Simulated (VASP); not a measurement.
# YScO2 (R-3m) in VASP: a series of runs

The runs below take YScO2 through single point, with r2SCAN.

Everything below comes from runs of VASP 6.6.1. Logs are shortened: lines on timing, memory, paths and dates and some standing lists are left out, and cuts for length are marked.

**1. The cell of the first run**

It takes space group R-3m (No. 166, trigonal). The conventional cell has a = 3.587 Å, b = 3.587 Å, c = 18.395 Å, α = 90.00°, β = 90.00°, γ = 120.00°. Within 3.1 Å of Y (site symmetry -3m) lie 6 O at 2.32 Å. Sc (site symmetry -3m) has 2 O at 2.02 Å within 2.7 Å. O (site symmetry 3m) has 1 Sc at 2.02 Å and 3 Y at 2.32 Å within 2.7 Å.

**2. Single point, r2SCAN**

The input, POSCAR:

```
YScO2
1.0
    1.7932738993      1.0353471685      6.1318140334
   -1.7932738993      1.0353471685      6.1318140334
    0.0000000000     -2.0706943370      6.1318140334
Y Sc O
1 1 2
Direct
    0.5000000000      0.5000000000      0.5000000000
    0.0000000000      0.0000000000      0.0000000000
    0.1099790000      0.1099790000      0.1099790000
    0.8900210000      0.8900210000      0.8900210000
```

The input, INCAR.step1:

```
ALGO = Normal
EDIFF = 1E-4
ENCUT = 520
GGA = PE
ISMEAR = 0
LASPH = T
LCHARG = F
LREAL = F
LWAVE = T
NBANDS = 25
NELM = 80
PREC = Accurate
SIGMA = 0.01
```

The input, INCAR.step2:

```
ALGO = Normal
EDIFF = 1E-6
ENCUT = 520
ISIF = 2
ISMEAR = 0
ISTART = 1
LASPH = T
LCHARG = T
LELF = T
LMIXTAU = T
LREAL = F
LVHAR = T
LWAVE = F
METAGGA = R2SCAN
NBANDS = 25
NELM = 80
PREC = Accurate
SIGMA = 0.01
```

The input, KPOINTS:

```
k-points
0
Gamma
  3 3 3
```

Potentials or basis: VASP PAW PBE potentials, release 64 (Y_sv, Sc_sv, O).

On the command line:

```sh
cat potpaw_PBE.64/Y_sv/POTCAR potpaw_PBE.64/Sc_sv/POTCAR potpaw_PBE.64/O/POTCAR > POTCAR
cp INCAR.step1 INCAR
mpirun -np 1 vasp_std > vasp.out
cp INCAR.step2 INCAR
mpirun -np 1 vasp_std > vasp.out
```

OUTCAR:

```text
EDIFF = 1E-6
   ENCUT = 520
   ISIF = 2
   ISMEAR = 0
   ISTART = 1
   LASPH = T
   LREAL = F
   METAGGA = R2SCAN
   NELM = 80
   PREC = Accurate

 ion  position               nearest neighbor table
   1  0.500  0.500  0.500-   3 2.32   3 2.32   4 2.32   4 2.32   3 2.32   4 2.32   2 3.70   2 3.70
                             2 3.70   2 3.70   2 3.70   2 3.70
   2  0.000  0.000  0.000-   3 2.02   4 2.02   1 3.70   1 3.70   1 3.70   1 3.70   1 3.70   1 3.70

   3  0.110  0.110  0.110-   2 2.02   1 2.32   1 2.32   1 2.32
   4  0.890  0.890  0.890-   2 2.02   1 2.32   1 2.32   1 2.32

  LATTYP: Found a trigonal (rhomboedric) cell.
 ALAT       =     6.4720103814
 COS(alpha) =     0.8464517610

  Lattice vectors:

 A1 = (   1.7932738993,   1.0353471685,   6.1318140334)
 A2 = (  -1.7932738993,   1.0353471685,   6.1318140334)
 A3 = (   0.0000000000,  -2.0706943370,   6.1318140334)

Analysis of symmetry for initial positions (statically):
=====================================================================
 Subroutine PRICEL returns:
 Original cell was already a primitive cell.

 Routine SETGRP: Setting up the symmetry group for a
 trigonal (rhombohedral) supercell.

 Subroutine GETGRP returns: Found 12 space group operations
 (whereof 12 operations were pure point group operations)
 out of a pool of 12 trial point group operations.

The static configuration has the point symmetry D_3d.

Analysis of symmetry for dynamics (positions and initial velocities):
=====================================================================
 Subroutine PRICEL returns:
 Original cell was already a primitive cell.

 Routine SETGRP: Setting up the symmetry group for a
 trigonal (rhombohedral) supercell.

 Subroutine GETGRP returns: Found 12 space group operations
 (whereof 12 operations were pure point group operations)
 out of a pool of 12 trial point group operations.

The dynamic configuration has the point symmetry D_3d.

 Subroutine INISYM returns: Found 12 space group operations
 (whereof 12 operations are pure point group operations),
 and found     1 'primitive' translations

----------------------------------------------------------------------------------------

                                     Primitive cell

  volume of cell :      68.3082

  direct lattice vectors                    reciprocal lattice vectors
     1.793273899  1.035347168  6.131814033     0.278819649  0.160976600  0.054361292
    -1.793273899  1.035347168  6.131814033    -0.278819649  0.160976600  0.054361292
     0.000000000 -2.070694337  6.131814033     0.000000000 -0.321953199  0.054361292

  length of vectors
     6.472010381  6.472010381  6.472010381     0.326510356  0.326510356  0.326510356

  position of ions in fractional coordinates (direct lattice)
     0.500000000  0.500000000  0.500000000
     0.000000000  0.000000000  0.000000000
     0.109979000  0.109979000  0.109979000
     0.890021000  0.890021000  0.890021000

  ion indices of the primitive-cell ions
   primitive index   ion index
                 1           1
                 2           2
                 3           3
                 4           4

----------------------------------------------------------------------------------------

 KPOINTS: k-points

Automatic generation of k-mesh.
 Grid dimensions read from file:
 generate k-points for:    3    3    3

 Generating k-lattice:

  Cartesian coordinates                     Fractional coordinates (reciprocal lattice)
     0.092939883  0.053658867  0.018120431     0.333333333 -0.000000000  0.000000000
    -0.092939883  0.053658867  0.018120431    -0.000000000  0.333333333  0.000000000
     0.000000000 -0.107317733  0.018120431     0.000000000  0.000000000  0.333333333

  Length of vectors
     0.108836785  0.108836785  0.108836785

  Shift w.r.t. Gamma in fractional coordinates (k-lattice)
     0.000000000  0.000000000  0.000000000

 Subroutine IBZKPT returns following result:
 ===========================================

 Found      6 irreducible k-points:

 Following reciprocal coordinates:
            Coordinates               Weight
  0.000000  0.000000  0.000000      1.000000
  0.333333  0.000000 -0.000000      6.000000
  0.333333  0.333333 -0.000000      6.000000
 -0.333333  0.333333  0.000000      6.000000
  0.333333  0.333333  0.333333      2.000000
 -0.333333  0.333333  0.333333      6.000000
   k-points           NKPTS =      6   k-points in BZ     NKDIM =      6   number of bands    NBANDS=     25
   number of dos      NEDOS =    301   number of ions     NIONS =      4
   total plane-waves  NPLWV = 110592
   dimension x,y,z NGX =    48 NGY =   48 NGZ =   48
   dimension x,y,z NGXF=    96 NGYF=   96 NGZF=   96
   ions per type =               1   1   2
   NGX,Y,Z   is equivalent  to a cutoff of  12.33, 12.33, 12.33 a.u.
   NGXF,Y,Z  is equivalent  to a cutoff of  24.66, 24.66, 24.66 a.u.
 SYSTEM =  unknown system
   PREC   = accura    normal or accurate (medium, high low for compatibility)
   ISTART =      1    job   : 0-new  1-cont  2-samecut
   ICHARG =      0    charge: 1-file 2-atom 10-const
   ISPIN  =      1    spin polarized calculation?
   LNONCOLLINEAR =      F non collinear calculations
   LSORBIT =      F    spin-orbit coupling
   LASPH  =      T    aspherical Exc in radial PAW
   ENCUT  =  520.0 eV  38.22 Ry    6.18 a.u.  12.03 12.03 12.03*2*pi/ulx,y,z
   NELM   =     80;   NELMIN=  2; NELMDL=  0     # of ELM steps
   EDIFF  = 0.1E-05   stopping-criterion for ELM
   LREAL  =      F    real-space projection
   EDIFFG = 0.1E-04   stopping-criterion for IOM
   NSW    =      0    number of steps for IOM
   IBRION =     -1    ionic relax: 0-MD 1-quasi-New 2-CG
   NFREE  =      0    steps in history (QN), initial steepest desc. (CG)
   ISIF   =      2    stress and relaxation
   ISYM   =      2    0-nonsym 1-usesym 2-fastsym
   POTIM  = 0.5000    time-step for ionic-motion
   TEBEG  =    0.0;   TEEND  =   0.0 temperature during run
   PSTRESS=    0.0 pullay stress
   NELECT =      34.0000    total number of electrons
   NUPDOWN=      -1.0000    fix difference up-down
   EMIN   =  10.00;   EMAX   =-10.00  energy-range for DOS
   EFERMI =   0.00;   METHOD = LEGACY
   ISMEAR =     0;   SIGMA  =   0.01  broadening in eV -4-tet -1-fermi 0-gaus
   EFERMI_NEDOS =   21; number of points for ismear=-14 and -15
   IALGO  =     38    algorithm
   IMIX   =      4    mixing-type and parameters
     AMIX     =   0.40;   BMIX     =  1.00
     AMIX_MAG =   1.60;   BMIX_MAG =  1.00
  volume/ion in A,a.u.               =      17.08       115.24
  Fermi-wavevector in a.u.,A,eV,Ry     =   1.297409  2.451747 22.902275  1.683270
  Thomas-Fermi vector in A             =   2.428803
   LORBIT       =      0    0 simple, 1 ext, 2 COOP (PROOUT), +10 PAW based schemes
   METAGGA = R2SCAN    functional components
   LHFCALC =     F    Hartree Fock is set to
   AEXX    =    0.0000 exact exchange contribution
   IVDW    =     0    specifies the selected vdW correction
   LEPSILON=     F    determine dielectric tensor
   LRPA    =     F    only Hartree local field effects (RPA)
 non-spin polarized calculation
 Gauss-broadening in eV      SIGMA  =   0.01
  energy-cutoff  :      520.00
  volume of cell :       68.31
 maximum number of plane-waves:      1865
   NGX = 25   NGY = 25   NGZ = 25

 number of electron      33.9999998 magnetization

 Free energy of the ion-electron system (eV)
  ---------------------------------------------------
  ext. energy  EPLUGINS =         0.00000000
  ---------------------------------------------------
  free energy    TOTEN  =       -56.27759059 eV

  energy without entropy =      -56.27759059  energy(sigma->0) =      -56.27759059

 E-fermi :   4.4841     XC(G=0): -10.5752

 val. band max:        4.3361640100   @ k =  -0.3333   0.3333   0.0000
 cond. band min:       4.6585697589   @ k =  -0.3333   0.3333   0.0000
 fundamental gap:      0.3224057489
 Fermi energy:         4.4841178726

 k-point     1 :       0.0000    0.0000    0.0000
  band No.  band energies     occupation
      1     -47.8333      2.00000
      2     -40.0958      2.00000
      3     -25.5892      2.00000
      4     -25.4781      2.00000
      5     -25.4781      2.00000
      6     -19.8871      2.00000
      7     -19.2215      2.00000
      8     -19.2215      2.00000
      9     -16.3880      2.00000
     10     -14.8812      2.00000
     11      -2.5852      2.00000
     12      -1.6966      2.00000
     13      -1.6966      2.00000
     14       0.0928      2.00000
     15       0.3062      2.00000
     16       0.3062      2.00000
     17       1.0550      2.00000
     18       5.5258      0.00000
     19       5.5258      0.00000
     20       6.9544      0.00000
     21       6.9544      0.00000
     22       7.9760      0.00000
     23       7.9760      0.00000
     24       8.1643      0.00000
     25       8.3510      0.00000

 k-point     2 :       0.3333    0.0000   -0.0000
  band No.  band energies     occupation
      1     -47.8240      2.00000
      2     -40.0494      2.00000
      3     -25.5708      2.00000
      4     -25.5705      2.00000
      5     -25.5005      2.00000
      6     -20.1891      2.00000
      7     -19.5896      2.00000
      8     -19.3265      2.00000
      9     -15.6135      2.00000
     10     -15.2035      2.00000
     11      -1.9436      2.00000
     12      -1.5801      2.00000
     13      -1.1444      2.00000
     14      -1.0292      2.00000
     15      -0.1963      2.00000
     16       0.2011      2.00000
     17       3.0304      2.00000
     18       4.8386      0.00000
     19       6.2192      0.00000
     20       6.7075      0.00000
     21       6.9130      0.00000
     22       7.1470      0.00000
     23       8.5352      0.00000
     24       8.8572      0.00000
     25       9.3730      0.00000

 k-point     3 :       0.3333    0.3333   -0.0000
  band No.  band energies     occupation
      1     -47.8240      2.00000
      2     -40.0494      2.00000
      3     -25.5738      2.00000
      4     -25.5709      2.00000
      5     -25.5005      2.00000
      6     -20.1424      2.00000
      7     -19.6011      2.00000
      8     -19.3261      2.00000
      9     -15.9507      2.00000
     10     -14.8841      2.00000
     11      -2.2799      2.00000
     12      -1.2393      2.00000
     13      -1.1869      2.00000
     14      -1.0342      2.00000
     15      -0.0794      2.00000
     16       0.1958      2.00000
     17       2.9224      2.00000
     18       4.9105      0.00000
     19       5.9939      0.00000
     20       6.7376      0.00000
     21       7.1147      0.00000
     22       7.2494      0.00000
     23       8.5710      0.00000
     24       8.8247      0.00000
     25       9.2637      0.00000

 k-point     4 :      -0.3333    0.3333    0.0000
  band No.  band energies     occupation
      1     -47.8193      2.00000
      2     -40.0260      2.00000
      3     -25.5655      2.00000
      4     -25.5644      2.00000
      5     -25.5643      2.00000
      6     -20.0245      2.00000
      7     -19.9811      2.00000
      8     -19.4576      2.00000
      9     -15.4886      2.00000
     10     -15.1066      2.00000
     11      -1.5891      2.00000
     12      -1.3750      2.00000
     13      -1.3194      2.00000
     14      -1.0572      2.00000
     15      -0.2377      2.00000
     16      -0.1489      2.00000
     17       4.3362      2.00000
     18       4.6586      0.00000
     19       6.1909      0.00000
     20       6.6479      0.00000
     21       7.4072      0.00000
     22       8.0550      0.00000
     23       8.0748      0.00000
     24       8.6368      0.00000
     25       9.5585      0.00000

 k-point     5 :       0.3333    0.3333    0.3333
  band No.  band energies     occupation
      1     -47.8333      2.00000
      2     -40.0959      2.00000
      3     -25.5838      2.00000
      4     -25.4781      2.00000
      5     -25.4781      2.00000
      6     -19.9384      2.00000
      7     -19.2217      2.00000
      8     -19.2217      2.00000
      9     -16.1151      2.00000
     10     -15.1422      2.00000
     11      -2.0034      2.00000
     12      -1.5942      2.00000
     13      -1.5942      2.00000
     14      -0.6769      2.00000
     15       0.1174      2.00000
     16       0.1174      2.00000
     17       1.3081      2.00000
     18       5.6058      0.00000
     19       5.6058      0.00000
     20       6.3098      0.00000
     21       7.2898      0.00000
     22       7.2898      0.00000
     23       7.7455      0.00000
     24       7.7455      0.00000
     25       8.9916      0.00000

 k-point     6 :      -0.3333    0.3333    0.3333
  band No.  band energies     occupation
      1     -47.8240      2.00000
      2     -40.0494      2.00000
      3     -25.5721      2.00000
      4     -25.5710      2.00000
      5     -25.5005      2.00000
      6     -20.1518      2.00000
      7     -19.6061      2.00000
      8     -19.3264      2.00000
      9     -15.8429      2.00000
     10     -14.9906      2.00000
     11      -2.0326      2.00000
     12      -1.5273      2.00000
     13      -1.0879      2.00000
     14      -0.5433      2.00000
     15      -0.2806      2.00000
     16      -0.2657      2.00000
     17       3.0908      2.00000
     18       4.7640      0.00000
     19       6.0401      0.00000
     20       6.7311      0.00000
     21       6.9821      0.00000
     22       7.3264      0.00000
     23       8.4227      0.00000
     24       8.7329      0.00000
     25       9.3635      0.00000

------------------------ aborting loop because EDIFF is reached ----------------------------------------

  FORCE on cell =-STRESS in cart. coord.  units (eV):
  Direction    XX          YY          ZZ          XY          YZ          ZX
  --------------------------------------------------------------------------------------
  -------------------------------------------------------------------------------------
  Total       -0.7208407     -0.7208407     -1.1460897      0.0000000     -0.0000000      0.0000000
  in kB      -16.9074077    -16.9074077    -26.8816755      0.0000000     -0.0000000      0.0000000
  external PRESSURE =     -20.2321636 kB  Pullay stress =       0.0000000 kB

 VOLUME and BASIS-vectors are now :
 -----------------------------------------------------------------------------
  energy-cutoff  :      520.00
  volume of cell :       68.31
      direct lattice vectors                 reciprocal lattice vectors
     1.793273899  1.035347168  6.131814033     0.278819649  0.160976600  0.054361292
    -1.793273899  1.035347168  6.131814033    -0.278819649  0.160976600  0.054361292
     0.000000000 -2.070694337  6.131814033     0.000000000 -0.321953199  0.054361292

 POSITION                                       TOTAL-FORCE (eV/Angst)
 -----------------------------------------------------------------------------------
      0.00000      0.00000      9.19772        -0.000000      0.000000      0.000000
      0.00000      0.00000      0.00000         0.000000     -0.000000      0.000000
      0.00000      0.00000      2.02311        -0.000000     -0.000000      0.213625
      0.00000      0.00000     16.37233        -0.000000      0.000000     -0.213625
 -----------------------------------------------------------------------------------
    total drift:                               -0.000000     -0.000000     -0.000000

  FREE ENERGIE OF THE ION-ELECTRON SYSTEM (eV)
  ---------------------------------------------------
  free  energy   TOTEN  =       -56.2775905855 eV

  energy  without entropy=      -56.2775905855  energy(sigma->0) =      -56.27759059
```

Wall time 4.7 min (1 thread of Intel Xeon Platinum 8488C (Sapphire Rapids), shared host); peak memory 0.39 GiB.

Results:

| Property | Result |
| --- | --- |
| Free energy | -56.2776 eV |
| Pressure | -2.0 GPa |
| Largest force | 0.214 eV/Å |
| Band gap on the k mesh | 0.32 eV |

Forces on the atoms (eV/Å):
```
Y    0.000  0.000  0.000
Sc   0.000  0.000  0.000
O    0.000  0.000  0.214
O    0.000  0.000 -0.214
```

Caveat: the k points lie up to 0.68 Å⁻¹ apart; the PAW data sets were made with another functional, which shifts forces and pressure a little.

(Continued in part 2 of 2.)
